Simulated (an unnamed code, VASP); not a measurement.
**Fe2CoO4: VASP beside the unnamed code**

Aim: how closely do two programs agree when they are given the same cell, functional and k mesh?

Calculated with the unnamed code; plane waves, with VASP 6.6.1 beside it; single point at PBE, DFT+U.

In doubt: warnings of the run leave room for a lower electronic state, so energies may not be the lowest and differences between runs may mislead.

### Step 1. The starting structure

It takes space group Fd-3m (No. 227, cubic). Conventional cell: a = 8.446 Å, b = 8.446 Å, c = 8.446 Å, α = 90.00°, β = 90.00°, γ = 90.00°. Fe has 6 O at 2.04 Å nearest. Co has 4 O at 1.96 Å nearest. Nearest to O lie 1 Co at 1.96 Å and 3 Fe at 2.04 Å. Farther neighbours and most contacts between anions are not listed.

Structure file:

```cif
data_structure
_symmetry_space_group_name_H-M 'Fd-3m:1'
_symmetry_Int_Tables_number 227
_cell_length_a 8.4464
_cell_length_b 8.4464
_cell_length_c 8.4464
_cell_angle_alpha 90.000
_cell_angle_beta 90.000
_cell_angle_gamma 90.000
_cell_volume 602.58
loop_
_atom_site_label
_atom_site_type_symbol
_atom_site_symmetry_multiplicity
_atom_site_Wyckoff_symbol
_atom_site_fract_x
_atom_site_fract_y
_atom_site_fract_z
_atom_site_occupancy
Fe1 Fe 16 c 0.87500 0.87500 0.12500 1
Co1 Co 8 b 0.25000 0.75000 0.25000 1
O1 O 32 e 0.13422 0.13422 0.36578 1
```

### Step 2. VASP: single point, PBE, DFT+U

With cell and atoms fixed, the geometry can't cause a difference; cores, projectors, grids and the points listed under the comparison can.

Lines of VASP's logs that name or quote its potential files are left out.

INCAR reads:

```
SYSTEM = Fe2CoO4
PREC = Normal
ENCUT = 480
EDIFF = 1E-06
NELM = 150
ISMEAR = -1
SIGMA = 0.1
LREAL = .FALSE.
ALGO = Normal
GGA = PE
NBANDS = 71
ISPIN = 2
MAGMOM = 4 4 4 -4 3 3 0 0 0 0 0 0 0 0
LDAU = .TRUE.
LDAUTYPE = 2
LDAUL = 2 2 -1
LDAUU = 4.5 3.5 0
LDAUJ = 0 0 0
LDAUPRINT = 1
LASPH = .TRUE.
LMAXMIX = 4
LORBIT = 11
LWAVE = .FALSE.
LCHARG = .FALSE.
KPAR = 4
AMIX = 0.2
BMIX = 1E-04
AMIX_MAG = 0.8
BMIX_MAG = 1E-04
```

POSCAR reads:

```
Fe2CoO4
1.0
    0.0000000000      4.2231880100      4.2231880100
    4.2231880100      0.0000000000      4.2231880100
    4.2231880100      4.2231880100      0.0000000000
Fe Co O
4 2 8
Direct
    0.6250000000      0.6250000000      0.1250000000
    0.6250000000      0.1250000000      0.6250000000
    0.1250000000      0.6250000000      0.6250000000
    0.6250000000      0.6250000000      0.6250000000
    0.2500000000      0.2500000000      0.2500000000
    0.0000000000      0.0000000000      0.0000000000
    0.8657776000      0.8657776000      0.4026672000
    0.8657776000      0.4026672000      0.8657776000
    0.4026672000      0.8657776000      0.8657776000
    0.8657776000      0.8657776000      0.8657776000
    0.3842224000      0.3842224000      0.8473328000
    0.3842224000      0.8473328000      0.3842224000
    0.8473328000      0.3842224000      0.3842224000
    0.3842224000      0.3842224000      0.3842224000
```

KPOINTS reads:

```
Automatic mesh
0
Gamma
6 6 6
0 0 0
```

Potentials, in the order of the species: Fe, Co and O (PBE family, release 64).

Started as:

```bash
$ mpirun -np 4 vasp_std
```

Numbers of over 12 decimals in the logs are rounded to 6 here.

The program printed:

```text
[banner, memory and clock lines left out]
running    4 mpi-ranks, on    1 nodes
 distrk:  each k-point on    1 cores,    4 groups
 distr:  one band on    1 cores,    1 groups

 POSCAR found type information on POSCAR FeCoO
 POSCAR found :  3 types and      14 ions
 LDA part: xc-table for (Slater+PW92), standard interpolation
 POSCAR, INCAR and KPOINTS ok, starting setup
 FFT: planning ... GRIDC
 FFT: planning ... GRID_SOFT
 FFT: planning ... GRID
 WAVECAR not read
 entering main loop
       N       E                     dE             d eps       ncg     rms          rms(c)
DAV:   1     0.116639863480E+04    0.11664E+04   -0.40787E+04  9088   0.153E+03
DAV:   2     0.119448676937E+03   -0.10469E+04   -0.95171E+03  9278   0.417E+02
DAV:   3    -0.100500967287E+03   -0.21995E+03   -0.20271E+03 10102   0.208E+02
DAV:   4    -0.116629612431E+03   -0.16129E+02   -0.15864E+02 10664   0.614E+01
DAV:   5    -0.117186164922E+03   -0.55655E+00   -0.55515E+00 11969   0.118E+01    0.564E+01
DAV:   6    -0.918537105014E+02    0.25332E+02   -0.54639E+01 13744   0.740E+01    0.566E+01
DAV:   7    -0.910995360019E+02    0.75417E+00   -0.25252E+01 15241   0.568E+01    0.530E+01
DAV:   8    -0.921172576413E+02   -0.10177E+01   -0.59058E+00 12326   0.317E+01    0.313E+01
DAV:   9    -0.920412030049E+02    0.76055E-01   -0.12700E+00 12210   0.239E+01    0.225E+01
DAV:  10    -0.923315554707E+02   -0.29035E+00   -0.99717E-01 14754   0.976E+00    0.428E+00
DAV:  11    -0.923063001046E+02    0.25255E-01   -0.52283E-01 11585   0.108E+01    0.143E+00
DAV:  12    -0.923136854877E+02   -0.73854E-02   -0.50638E-02 10685   0.265E+00    0.748E-01
DAV:  13    -0.923178416644E+02   -0.41562E-02   -0.12171E-02 10472   0.860E-01    0.568E-01
DAV:  14    -0.923196466568E+02   -0.18050E-02   -0.18801E-03 11888   0.318E-01    0.327E-01
DAV:  15    -0.923207187699E+02   -0.10721E-02   -0.84566E-04 12236   0.194E-01    0.181E-01
DAV:  16    -0.923212229114E+02   -0.50414E-03   -0.48860E-04 13619   0.239E-01    0.750E-02
DAV:  17    -0.923212264302E+02   -0.35189E-05   -0.24846E-04 10119   0.128E-01    0.311E-02
DAV:  18    -0.923212371749E+02   -0.10745E-04   -0.25817E-05 11877   0.358E-02    0.301E-02
DAV:  19    -0.923212401974E+02   -0.30225E-05   -0.48548E-06  9361   0.160E-02    0.281E-02
DAV:  20    -0.923212406939E+02   -0.49648E-06   -0.22777E-06  7118   0.135E-02
   1 F= -.92321241E+02 E0= -.92321052E+02  d E =-.377388E-03  mag=    15.9998
```

Parts of OUTCAR (step 2):

```text
ion  position               nearest neighbor table
   1  0.625  0.625  0.125-   8 2.04   9 2.04  12 2.04  13 2.04  10 2.04  14 2.04   4 2.99   2 2.99
                             3 2.99   4 2.99   2 2.99   3 2.99
   2  0.625  0.125  0.625-   7 2.04   9 2.04  11 2.04  13 2.04  10 2.04  14 2.04   4 2.99   1 2.99
                             1 2.99   3 2.99   4 2.99   3 2.99
   3  0.125  0.625  0.625-   7 2.04   8 2.04  11 2.04  12 2.04  10 2.04  14 2.04   4 2.99   1 2.99
                             2 2.99   1 2.99   2 2.99   4 2.99
   4  0.625  0.625  0.625-   7 2.04   8 2.04   9 2.04  11 2.04  12 2.04  13 2.04   1 2.99   2 2.99
                             3 2.99   1 2.99   2 2.99   3 2.99
   5  0.250  0.250  0.250-  14 1.96  12 1.96  13 1.96  11 1.96
   6  0.000  0.000  0.000-  10 1.96   8 1.96   9 1.96   7 1.96
   7  0.866  0.866  0.403-   6 1.96   3 2.04   2 2.04   4 2.04
   8  0.866  0.403  0.866-   6 1.96   3 2.04   1 2.04   4 2.04
   9  0.403  0.866  0.866-   6 1.96   2 2.04   1 2.04   4 2.04
  10  0.866  0.866  0.866-   6 1.96   2 2.04   3 2.04   1 2.04
  11  0.384  0.384  0.847-   5 1.96   3 2.04   2 2.04   4 2.04
  12  0.384  0.847  0.384-   5 1.96   3 2.04   1 2.04   4 2.04
  13  0.847  0.384  0.384-   5 1.96   2 2.04   1 2.04   4 2.04
  14  0.384  0.384  0.384-   5 1.96   2 2.04   3 2.04   1 2.04

  LATTYP: Found a face centered cubic cell.
 ALAT       =     8.4463760200

 Subroutine GETGRP returns: Found 48 space group operations
 (whereof 24 operations were pure point group operations)

The static configuration has the point symmetry T_d .
 The point group associated with its full space group is O_h .

 Found     32 irreducible k-points:

   k-points           NKPTS =     32   k-points in BZ     NKDIM =     32   number of bands    NBANDS=     71

   dimension x,y,z NGX =    32 NGY =   32 NGZ =   32
   dimension x,y,z NGXF=    64 NGYF=   64 NGZF=   64

   ENCUT  =  480.0 eV  35.28 Ry    5.94 a.u.  10.67 10.67 10.67*2*pi/ulx,y,z

   NELECT =      98.0000    total number of electrons

 k-points in reciprocal lattice and weights: Automatic mesh
   0.00000000  0.00000000  0.00000000       0.005
   0.16666667  0.00000000  0.00000000       0.028
   0.16666667  0.16666667  0.16666667       0.009
   0.33333333  0.00000000  0.00000000       0.028
   0.33333333  0.33333333  0.33333333       0.009
   0.50000000  0.00000000  0.00000000       0.014
   0.50000000  0.50000000  0.50000000       0.005
   0.16666667  0.16666667  0.00000000       0.028
   0.33333333  0.16666667  0.00000000       0.056
[...]
0.16666667  0.50000000 -0.16666667       0.028
  -0.33333333  0.50000000  0.16666667       0.056

atom =   1  type =  1  l = 2

 onsite density matrix

spin component  1

  0.9801 -0.0002 -0.0056 -0.0002  0.0000
 -0.0002  0.9808 -0.0020  0.0002  0.0033
 -0.0056 -0.0020  1.0559 -0.0020 -0.0000
 -0.0002  0.0002 -0.0020  0.9808 -0.0033
  0.0000  0.0033 -0.0000 -0.0033  1.0590

spin component  2

  0.0673  0.0042  0.0005  0.0042 -0.0000
  0.0042  0.0612 -0.0021 -0.0043  0.0054
  0.0005 -0.0021  0.3009 -0.0021  0.0000
  0.0042 -0.0043 -0.0021  0.0612 -0.0054
 -0.0000  0.0054  0.0000 -0.0054  0.2906

 occupancies and eigenvectors

  o =  0.0542  v =  0.0000  0.0000  0.0000  0.0000  0.0000  0.4112 -0.6445 -0.0118 -0.6445  0.0000      0.0000  0.0000  0.0000  0.0000  0.0000  0.0000  0.0000  0.0000  0.0000  0.0000
  o =  0.0653  v =  0.0000  0.0000  0.0000  0.0000  0.0000  0.0000 -0.7067  0.0000  0.7067  0.0341      0.0000  0.0000  0.0000  0.0000  0.0000  0.0000  0.0000  0.0000  0.0000  0.0000
  o =  0.0700  v =  0.0000  0.0000  0.0000  0.0000  0.0000  0.9116  0.2907  0.0035  0.2907 -0.0000      0.0000  0.0000  0.0000  0.0000  0.0000  0.0000  0.0000  0.0000  0.0000  0.0000
  o =  0.2908  v =  0.0000  0.0000  0.0000  0.0000  0.0000  0.0000  0.0241 -0.0000 -0.0241  0.9994      0.0000  0.0000  0.0000  0.0000  0.0000  0.0000  0.0000  0.0000  0.0000  0.0000
[...]
o =  0.9916  v = -0.5774 -0.5774 -0.0000 -0.5774  0.0000  0.0000  0.0000  0.0000  0.0000  0.0000      0.0000  0.0000  0.0000  0.0000  0.0000  0.0000  0.0000  0.0000  0.0000  0.0000

 average (electrostatic) potential at core
       1 -47.3188       2 -47.3188       3 -47.3188       4 -47.2121       5 -83.9560
       6 -83.9560       7 -70.4576       8 -70.4576       9 -70.4576      10 -70.4355
      11 -70.4576      12 -70.4576      13 -70.4576      14 -70.4355

 E-fermi :   4.7467

 spin component 1
 k-point     1 :       0.0000    0.0000    0.0000
  band No.  band energies     occupation
    ...
     53       3.5495      0.99999
     54       3.6031      0.99999
     55       3.6522      0.99998
     56       3.8964      0.99980
     57       3.8964      0.99980
     58       6.1652      0.00000
     59       6.2589      0.00000
     60       6.2593      0.00000
     61       7.1066      0.00000
     62       7.1071      0.00000
    ...

 k-point     2 :       0.1667    0.0000    0.0000
  band No.  band energies     occupation
    ...
     53       3.4852      1.00000
     54       3.5775      0.99999
     55       3.6217      0.99999
     56       3.7788      0.99994
     57       3.8299      0.99990
     58       6.1967      0.00000
     59       6.2640      0.00000
     60       6.2665      0.00000
     61       7.0441      0.00000
     62       7.0637      0.00000
    ...

 k-point     3 :       0.1667    0.1667    0.1667
  band No.  band energies     occupation
    ...
     53       3.5574      0.99999
     54       3.5574      0.99999
     55       3.5848      0.99999
     56       3.8654      0.99985
     57       3.8655      0.99985
     58       6.1609      0.00000
     59       6.2676      0.00000
     60       6.2681      0.00000
     61       7.0340      0.00000
     62       7.0345      0.00000
    ...

 k-point     4 :       0.3333    0.0000    0.0000
  band No.  band energies     occupation
    ...
     53       3.2899      1.00000
     54       3.5275      0.99999
     55       3.5996      0.99999
     56       3.6323      0.99999
     57       3.6845      0.99998
     58       6.2377      0.00000
     59       6.2698      0.00000
     60       6.2789      0.00000
     61       6.9313      0.00000
     62       6.9911      0.00000
    ...

 k-point     5 :       0.3333    0.3333    0.3333
  band No.  band energies     occupation
    ...
     53       3.3461      1.00000
     54       3.3461      1.00000
     55       3.4360      1.00000
     56       3.9050      0.99978
     57       3.9050      0.99978
     58       6.1497      0.00000
     59       6.2764      0.00000
     60       6.2768      0.00000
     61       6.9090      0.00000
     62       6.9094      0.00000
    ...

 k-point     6 :       0.5000    0.0000    0.0000
  band No.  band energies     occupation
    ...
     53       3.2163      1.00000
     54       3.5347      0.99999
     55       3.5684      0.99999
     56       3.5799      0.99999
     57       3.6139      0.99999
     58       6.2450      0.00000
     59       6.2768      0.00000
     60       6.2841      0.00000
     61       6.8804      0.00000
     62       6.9609      0.00000
    ...

  Total        2.8394540      2.8394540      2.8394540      0.1866383      0.1866383      0.1866383
  in kB       30.1991123     30.1991123     30.1991123      1.9849982      1.9849982      1.9849982
  external PRESSURE =      30.1991123 kB  Pullay stress =       0.0000000 kB

  energy-cutoff  :      480.00
  volume of cell :      150.64
      direct lattice vectors                 reciprocal lattice vectors
     0.000000000  4.223188010  4.223188010    -0.118393971  0.118393971  0.118393971
     4.223188010  0.000000000  4.223188010     0.118393971 -0.118393971  0.118393971
     4.223188010  4.223188010  0.000000000     0.118393971  0.118393971 -0.118393971

 POSITION                                       TOTAL-FORCE (eV/Angst)
 -----------------------------------------------------------------------------------
      3.16739      3.16739      5.27899         0.000000      0.000000     -0.000000
      3.16739      5.27899      3.16739         0.000000      0.000000     -0.000000
      5.27899      3.16739      3.16739         0.000000     -0.000000     -0.000000
      5.27899      5.27899      5.27899         0.000000     -0.000000     -0.000000
      2.11159      2.11159      2.11159        -0.082051     -0.082051     -0.082051
      0.00000      0.00000      0.00000         0.082051      0.082051      0.082051
      5.35688      5.35688      7.31268         0.196046      0.196046     -0.341353
      5.35688      7.31268      5.35688         0.196046     -0.341353      0.196046
      7.31268      5.35688      5.35688        -0.341353      0.196046      0.196046
      7.31268      7.31268      7.31268        -0.264314     -0.264314     -0.264314
      5.20109      5.20109      3.24529        -0.196046     -0.196046      0.341353
      5.20109      3.24529      5.20109        -0.196046      0.341353     -0.196046
      3.24529      5.20109      5.20109         0.341353     -0.196046     -0.196046
      3.24529      3.24529      3.24529         0.264314      0.264314      0.264314
 -----------------------------------------------------------------------------------
    total drift:                                0.000000      0.000000      0.000000

  FREE ENERGIE OF THE ION-ELECTRON SYSTEM (eV)
  ---------------------------------------------------
  free  energy   TOTEN  =       -92.3212406939 eV

  energy  without entropy=      -92.3208633063  energy(sigma->0) =      -92.32105200

 total charge
# of ion       s       p       d       tot
------------------------------------------
    1        0.379   0.543   5.812   6.734
    2        0.379   0.543   5.812   6.734
    3        0.379   0.543   5.812   6.734
    4        0.378   0.541   5.824   6.743
    5        0.342   0.423   7.121   7.886
    6        0.342   0.423   7.121   7.886
    7        1.562   3.480   0.000   5.042
    8        1.562   3.480   0.000   5.042
    9        1.562   3.480   0.000   5.042
   10        1.560   3.485   0.000   5.044
   11        1.562   3.480   0.000   5.042
   12        1.562   3.480   0.000   5.042
   13        1.562   3.480   0.000   5.042
   14        1.560   3.485   0.000   5.044
--------------------------------------------------
tot         14.688  30.867  37.502  83.057

 magnetization (x)
# of ion       s       p       d       tot
------------------------------------------
    1        0.022   0.027   4.268   4.317
    2        0.022   0.027   4.268   4.317
    3        0.022   0.027   4.268   4.317
    4       -0.012  -0.015  -4.216  -4.244
    5        0.021   0.051   2.675   2.747
    6        0.021   0.051   2.675   2.747
    7        0.009   0.125   0.000   0.134
    8        0.009   0.125   0.000   0.134
    9        0.009   0.125   0.000   0.134
   10        0.019   0.285   0.000   0.304
   11        0.009   0.125   0.000   0.134
   12        0.009   0.125   0.000   0.134
   13        0.009   0.125   0.000   0.134
   14        0.019   0.285   0.000   0.304
--------------------------------------------------
tot          0.186   1.488  13.939  15.613

[... 6 further parts left out ...]
```

The magnetic state follows from one typed start and may not be the lowest.

(Part 1 of 2 ends here.)

[Lines on the potential files, build, host, timing and source positions are cut from VASP's logs without a mark.]

[Logs are printed without paths, hosts, clocks, repeated set-up lines and the standing remarks that a program may print on its own settings, such as how far it seeks lower states.]

[Hosts, paths, dates, database ids (printed as entryN), source tags and the programs' standing remarks are cut or masked in the printed files.]
